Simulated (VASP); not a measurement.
# LuNi4Sn (F-43m) in VASP: single point with PBEsol

Aim: the single point of LuNi4Sn with PBEsol.

Program: VASP 6.6.1. These are calculated values, not measurements. Logs are shortened: lines on timing, memory, paths and dates and some standing lists are left out, and cuts for length are marked.

### 1 The crystal as given

The structure is cubic, space group F-43m (No. 216). The conventional cell has a = 6.897 Å, b = 6.897 Å, c = 6.897 Å, α = 90.00°, β = 90.00°, γ = 90.00°. Lu (site symmetry -43m) is surrounded by 12 Ni at 2.86 Å and 4 Sn at 2.99 Å. Ni (site symmetry 3m) has 6 Ni at 2.43 to 2.44 Å as nearest neighbours. Sn (site symmetry -43m) is surrounded by 12 Ni at 2.86 Å and 4 Lu at 2.99 Å.

### 2 Single point, PBEsol

INCAR

```
PREC = Accurate
ENCUT = 520
EDIFF = 1E-6
ISMEAR = 0
SIGMA = 0.05
LREAL = F
LASPH = T
NELM = 100
ALGO = Fast
ISIF = 2
LWAVE = F
LCHARG = F
GGA = PS
NBANDS = 48
```

KPOINTS

```
Automatic mesh
0
Gamma
  8 8 8
```

POSCAR

```
LuNi4Sn
1.0
    0.0000000000      3.4483517168      3.4483517168
    3.4483517168      0.0000000000      3.4483517168
    3.4483517168      3.4483517168      0.0000000000
Lu Ni Sn
1 4 1
Direct
    0.0000000000      0.0000000000      0.0000000000
    0.3752669953      0.8741990141      0.3752669953
    0.3752669953      0.3752669953      0.8741990141
    0.3752669953      0.3752669953      0.3752669953
    0.8741990141      0.3752669953      0.3752669953
    0.7500000000      0.7500000000      0.7500000000
```

Potentials or basis: VASP PAW PBE potentials, release 64 (Lu, Ni, Sn_d).

On the command line:

```console
$ cat potpaw_PBE.64/Lu/POTCAR potpaw_PBE.64/Ni/POTCAR potpaw_PBE.64/Sn_d/POTCAR > POTCAR
$ mpirun -np 1 vasp_std > vasp.out
```

OUTCAR:

```text
PREC = Accurate
   ENCUT = 520
   EDIFF = 1E-6
   ISMEAR = 0
   LREAL = F
   LASPH = T
   NELM = 100
   ISIF = 2
   GGA = PS

 ion  position               nearest neighbor table
   1  0.000  0.000  0.000-   3 2.86   3 2.86   2 2.86   5 2.86   2 2.86   5 2.86   4 2.86   4 2.86
                             4 2.86   2 2.86   3 2.86   5 2.86   6 2.99   6 2.99   6 2.99   6 2.99
   2  0.375  0.874  0.375-   3 2.43   4 2.43   5 2.43   3 2.44   4 2.44   5 2.44   6 2.86   6 2.86
                             6 2.86   1 2.86   1 2.86   1 2.86
   3  0.375  0.375  0.874-   2 2.43   4 2.43   5 2.43   4 2.44   2 2.44   5 2.44   6 2.86   6 2.86
                             6 2.86   1 2.86   1 2.86   1 2.86
   4  0.375  0.375  0.375-   2 2.43   3 2.43   5 2.43   3 2.44   2 2.44   5 2.44   6 2.86   6 2.86
                             6 2.86   1 2.86   1 2.86   1 2.86
   5  0.874  0.375  0.375-   2 2.43   3 2.43   4 2.43   4 2.44   3 2.44   2 2.44   6 2.86   6 2.86
                             6 2.86   1 2.86   1 2.86   1 2.86
   6  0.750  0.750  0.750-   2 2.86   3 2.86   5 2.86   4 2.86   4 2.86   4 2.86   2 2.86   2 2.86
                             5 2.86   3 2.86   3 2.86   5 2.86   1 2.99   1 2.99   1 2.99   1 2.99

  LATTYP: Found a face centered cubic cell.
 ALAT       =     6.8967034336

  Lattice vectors:

 A1 = (   0.0000000000,   3.4483517168,   3.4483517168)
 A2 = (   3.4483517168,   0.0000000000,   3.4483517168)
 A3 = (   3.4483517168,   3.4483517168,   0.0000000000)

Analysis of symmetry for initial positions (statically):
=====================================================================
 Subroutine PRICEL returns:
 Original cell was already a primitive cell.

 Routine SETGRP: Setting up the symmetry group for a
 face centered cubic supercell.

 Subroutine GETGRP returns: Found 24 space group operations
 (whereof 24 operations were pure point group operations)
 out of a pool of 48 trial point group operations.

The static configuration has the point symmetry T_d .

Analysis of symmetry for dynamics (positions and initial velocities):
=====================================================================
 Subroutine PRICEL returns:
 Original cell was already a primitive cell.

 Routine SETGRP: Setting up the symmetry group for a
 face centered cubic supercell.

 Subroutine GETGRP returns: Found 24 space group operations
 (whereof 24 operations were pure point group operations)
 out of a pool of 48 trial point group operations.

The dynamic configuration has the point symmetry T_d .

 Subroutine INISYM returns: Found 24 space group operations
 (whereof 24 operations are pure point group operations),
 and found     1 'primitive' translations

----------------------------------------------------------------------------------------

                                     Primitive cell

  volume of cell :      82.0096

  direct lattice vectors                    reciprocal lattice vectors
     0.000000000  3.448351717  3.448351717    -0.144996810  0.144996810  0.144996810
     3.448351717  0.000000000  3.448351717     0.144996810 -0.144996810  0.144996810
     3.448351717  3.448351717  0.000000000     0.144996810  0.144996810 -0.144996810

  length of vectors
     4.876705766  4.876705766  4.876705766     0.251141843  0.251141843  0.251141843

  position of ions in fractional coordinates (direct lattice)
     0.000000000  0.000000000  0.000000000
     0.375266995  0.874199014  0.375266995
     0.375266995  0.375266995  0.874199014
     0.375266995  0.375266995  0.375266995
     0.874199014  0.375266995  0.375266995
     0.750000000  0.750000000  0.750000000

  ion indices of the primitive-cell ions
   primitive index   ion index
                 1           1
                 2           2
                 3           3
                 4           4
                 5           5
                 6           6

----------------------------------------------------------------------------------------

 KPOINTS: Automatic mesh

Automatic generation of k-mesh.
 Grid dimensions read from file:
 generate k-points for:    8    8    8

 Generating k-lattice:

  Cartesian coordinates                     Fractional coordinates (reciprocal lattice)
    -0.018124601  0.018124601  0.018124601     0.125000000  0.000000000  0.000000000
     0.018124601 -0.018124601  0.018124601     0.000000000  0.125000000  0.000000000
     0.018124601  0.018124601 -0.018124601     0.000000000  0.000000000  0.125000000

  Length of vectors
     0.031392730  0.031392730  0.031392730

  Shift w.r.t. Gamma in fractional coordinates (k-lattice)
     0.000000000  0.000000000  0.000000000

 Subroutine IBZKPT returns following result:
 ===========================================

 Found     29 irreducible k-points:

 Following reciprocal coordinates:
            Coordinates               Weight
  0.000000  0.000000  0.000000      1.000000
  0.125000  0.000000  0.000000      8.000000
  0.250000  0.000000  0.000000      8.000000
  0.375000  0.000000  0.000000      8.000000
  0.500000  0.000000  0.000000      4.000000
  0.125000  0.125000  0.000000      6.000000
[... 16 lines left out ...]
  0.500000  0.250000  0.125000     48.000000
 -0.375000  0.250000  0.125000     24.000000
 [... further k-points ...]
   k-points           NKPTS =     29   k-points in BZ     NKDIM =     29   number of bands    NBANDS=     48
   number of dos      NEDOS =    301   number of ions     NIONS =      6
   total plane-waves  NPLWV =  46656
   dimension x,y,z NGX =    36 NGY =   36 NGZ =   36
   dimension x,y,z NGXF=    72 NGYF=   72 NGZF=   72
   ions per type =               1   4   1
   NGX,Y,Z   is equivalent  to a cutoff of  12.27, 12.27, 12.27 a.u.
   NGXF,Y,Z  is equivalent  to a cutoff of  24.54, 24.54, 24.54 a.u.
 SYSTEM =  unknown system
   PREC   = accura    normal or accurate (medium, high low for compatibility)
   ISTART =      0    job   : 0-new  1-cont  2-samecut
   ICHARG =      2    charge: 1-file 2-atom 10-const
   ISPIN  =      1    spin polarized calculation?
   LNONCOLLINEAR =      F non collinear calculations
   LSORBIT =      F    spin-orbit coupling
   LASPH  =      T    aspherical Exc in radial PAW
   ENCUT  =  520.0 eV  38.22 Ry    6.18 a.u.   9.07  9.07  9.07*2*pi/ulx,y,z
   NELM   =    100;   NELMIN=  2; NELMDL= -5     # of ELM steps
   EDIFF  = 0.1E-05   stopping-criterion for ELM
   LREAL  =      F    real-space projection
   EDIFFG = 0.1E-04   stopping-criterion for IOM
   NSW    =      0    number of steps for IOM
   IBRION =     -1    ionic relax: 0-MD 1-quasi-New 2-CG
   NFREE  =      0    steps in history (QN), initial steepest desc. (CG)
   ISIF   =      2    stress and relaxation
   ISYM   =      2    0-nonsym 1-usesym 2-fastsym
   POTIM  = 0.5000    time-step for ionic-motion
   TEBEG  =    0.0;   TEEND  =   0.0 temperature during run
   PSTRESS=    0.0 pullay stress
   NELECT =      79.0000    total number of electrons
   NUPDOWN=      -1.0000    fix difference up-down
   EMIN   =  10.00;   EMAX   =-10.00  energy-range for DOS
   EFERMI =   0.00;   METHOD = LEGACY
   ISMEAR =     0;   SIGMA  =   0.05  broadening in eV -4-tet -1-fermi 0-gaus
   EFERMI_NEDOS =   21; number of points for ismear=-14 and -15
   IALGO  =     68    algorithm
   IMIX   =      4    mixing-type and parameters
     AMIX     =   0.40;   BMIX     =  1.00
     AMIX_MAG =   1.60;   BMIX_MAG =  1.00
  volume/ion in A,a.u.               =      13.67        92.24
  Fermi-wavevector in a.u.,A,eV,Ry     =   1.616822  3.055351 35.567188  2.614115
  Thomas-Fermi vector in A             =   2.711347
   LORBIT       =      0    0 simple, 1 ext, 2 COOP (PROOUT), +10 PAW based schemes
   GGA     = PS    functional components
   LHFCALC =     F    Hartree Fock is set to
   AEXX    =    0.0000 exact exchange contribution
   IVDW    =     0    specifies the selected vdW correction
   LEPSILON=     F    determine dielectric tensor
   LRPA    =     F    only Hartree local field effects (RPA)
 non-spin polarized calculation
 RMM-DIIS sequential band-by-band and
 Gauss-broadening in eV      SIGMA  =   0.05
  energy-cutoff  :      520.00
  volume of cell :       82.01
 maximum number of plane-waves:      2229
   NGX = 19   NGY = 19   NGZ = 19

 number of electron      78.9999960 magnetization

 Free energy of the ion-electron system (eV)
  ---------------------------------------------------
  ext. energy  EPLUGINS =         0.00000000
  ---------------------------------------------------
  free energy    TOTEN  =       -36.34139839 eV

  energy without entropy =      -36.33669848  energy(sigma->0) =      -36.33904844

 E-fermi :   8.7745     XC(G=0): -13.0553

 val. band max:        8.7712073195   @ k =   0.1250   0.0000   0.0000
 cond. band min:       8.8013511497   @ k =   0.3750   0.2500   0.1250
 fundamental gap:      0.0301438302
 Fermi energy:         8.7745070265

 k-point     1 :       0.0000    0.0000    0.0000
  band No.  band energies     occupation
      1     -46.7585      2.00000
      2     -17.5411      2.00000
      3     -17.5411      2.00000
      4     -17.5411      2.00000
      5     -12.6571      2.00000
      6     -12.6571      2.00000
[... 40 lines left out ...]
     47      12.6150      0.00000
     48      15.2543      0.00000

 k-point     2 :       0.1250    0.0000    0.0000
  band No.  band energies     occupation
      1     -46.7584      2.00000
      2     -17.5431      2.00000
      3     -17.5410      2.00000
      4     -17.5409      2.00000
      5     -12.6599      2.00000
      6     -12.6585      2.00000
[... 40 lines left out ...]
     47      12.5729      0.00000
     48      15.2288      0.00000

 k-point     3 :       0.2500    0.0000    0.0000
  band No.  band energies     occupation
      1     -46.7583      2.00000
      2     -17.5478      2.00000
      3     -17.5408      2.00000
      4     -17.5408      2.00000
      5     -12.6668      2.00000
      6     -12.6605      2.00000
[... 1060 lines left out ...]
     47      13.7429      0.00000
     48      16.0149      0.00000

 k-point    24 :      -0.3750    0.2500    0.1250
  band No.  band energies     occupation
      1     -46.7582      2.00000
      2     -17.5517      2.00000
      3     -17.5441      2.00000
      4     -17.5411      2.00000
      5     -12.6759      2.00000
      6     -12.6666      2.00000
[... 40 lines left out ...]
     47      14.9773      0.00000
     48      15.4370      0.00000

 [... further k-points ...]
[... 5 lines left out ...]
  --------------------------------------------------------------------------------------
  -------------------------------------------------------------------------------------
  Total        0.1032594      0.1032594      0.1032594     -0.0000000     -0.0000000     -0.0000000
  in kB        2.0173224      2.0173224      2.0173224     -0.0000000     -0.0000000     -0.0000000
  external PRESSURE =       2.0173224 kB  Pullay stress =       0.0000000 kB

 VOLUME and BASIS-vectors are now :
 -----------------------------------------------------------------------------
  energy-cutoff  :      520.00
  volume of cell :       82.01
      direct lattice vectors                 reciprocal lattice vectors
     0.000000000  3.448351717  3.448351717    -0.144996810  0.144996810  0.144996810
     3.448351717  0.000000000  3.448351717     0.144996810 -0.144996810  0.144996810
     3.448351717  3.448351717  0.000000000     0.144996810  0.144996810 -0.144996810

 POSITION                                       TOTAL-FORCE (eV/Angst)
 -----------------------------------------------------------------------------------
      0.00000      0.00000      0.00000        -0.000000      0.000000     -0.000000
      4.30860      2.58811      4.30860         0.003394     -0.003394      0.003394
      4.30860      4.30860      2.58811         0.003394      0.003394     -0.003394
      2.58811      2.58811      2.58811        -0.003394     -0.003394     -0.003394
      2.58811      4.30860      4.30860        -0.003394      0.003394      0.003394
      5.17253      5.17253      5.17253         0.000000      0.000000      0.000000
 -----------------------------------------------------------------------------------
    total drift:                               -0.000000     -0.000000     -0.000000

  FREE ENERGIE OF THE ION-ELECTRON SYSTEM (eV)
  ---------------------------------------------------
  free  energy   TOTEN  =       -36.3413983941 eV

  energy  without entropy=      -36.3366984763  energy(sigma->0) =      -36.33904844
```

Run time: 5.2 min. Hardware: 1 thread of Intel Xeon Platinum 8375C at 2.90GHz (Ice Lake), shared host; peak memory 0.29 GiB.

What came out:

- Free energy: -36.3414 eV
- Pressure: 0.2 GPa
- Largest force: 0.006 eV/Å
- Band gap on the k mesh: none (metal or under the smearing width)

Forces in eV/Å, atoms in the order of the input:
```
Lu   0.000  0.000  0.000
Ni   0.003 -0.003  0.003
Ni   0.003  0.003 -0.003
Ni  -0.003 -0.003 -0.003
Ni  -0.003  0.003  0.003
Sn   0.000  0.000  0.000
```

Levels at points of the mesh, in eV from the Fermi level:
```csv
k point,band 35,band 36,band 37,band 38,band 39,band 40,band 41,band 42,band 43,band 44
"(0.00, 0.00, 0.00)",-0.75,-0.75,-0.75,-0.46,0.07,0.07,0.07,0.62,0.62,1.73
"(0.50, 0.00, 0.00)",-1.00,-0.83,-0.83,-0.03,0.06,0.06,0.07,1.51,2.25,2.25
"(0.50, 0.50, 0.00)",-0.96,-0.90,-0.90,-0.90,-0.85,0.36,0.58,0.58,3.00,3.12
```

Caveat: the PAW data sets were made with another functional, which shifts forces and pressure a little. Spin-orbit coupling is left out, which matters for the levels of Lu.
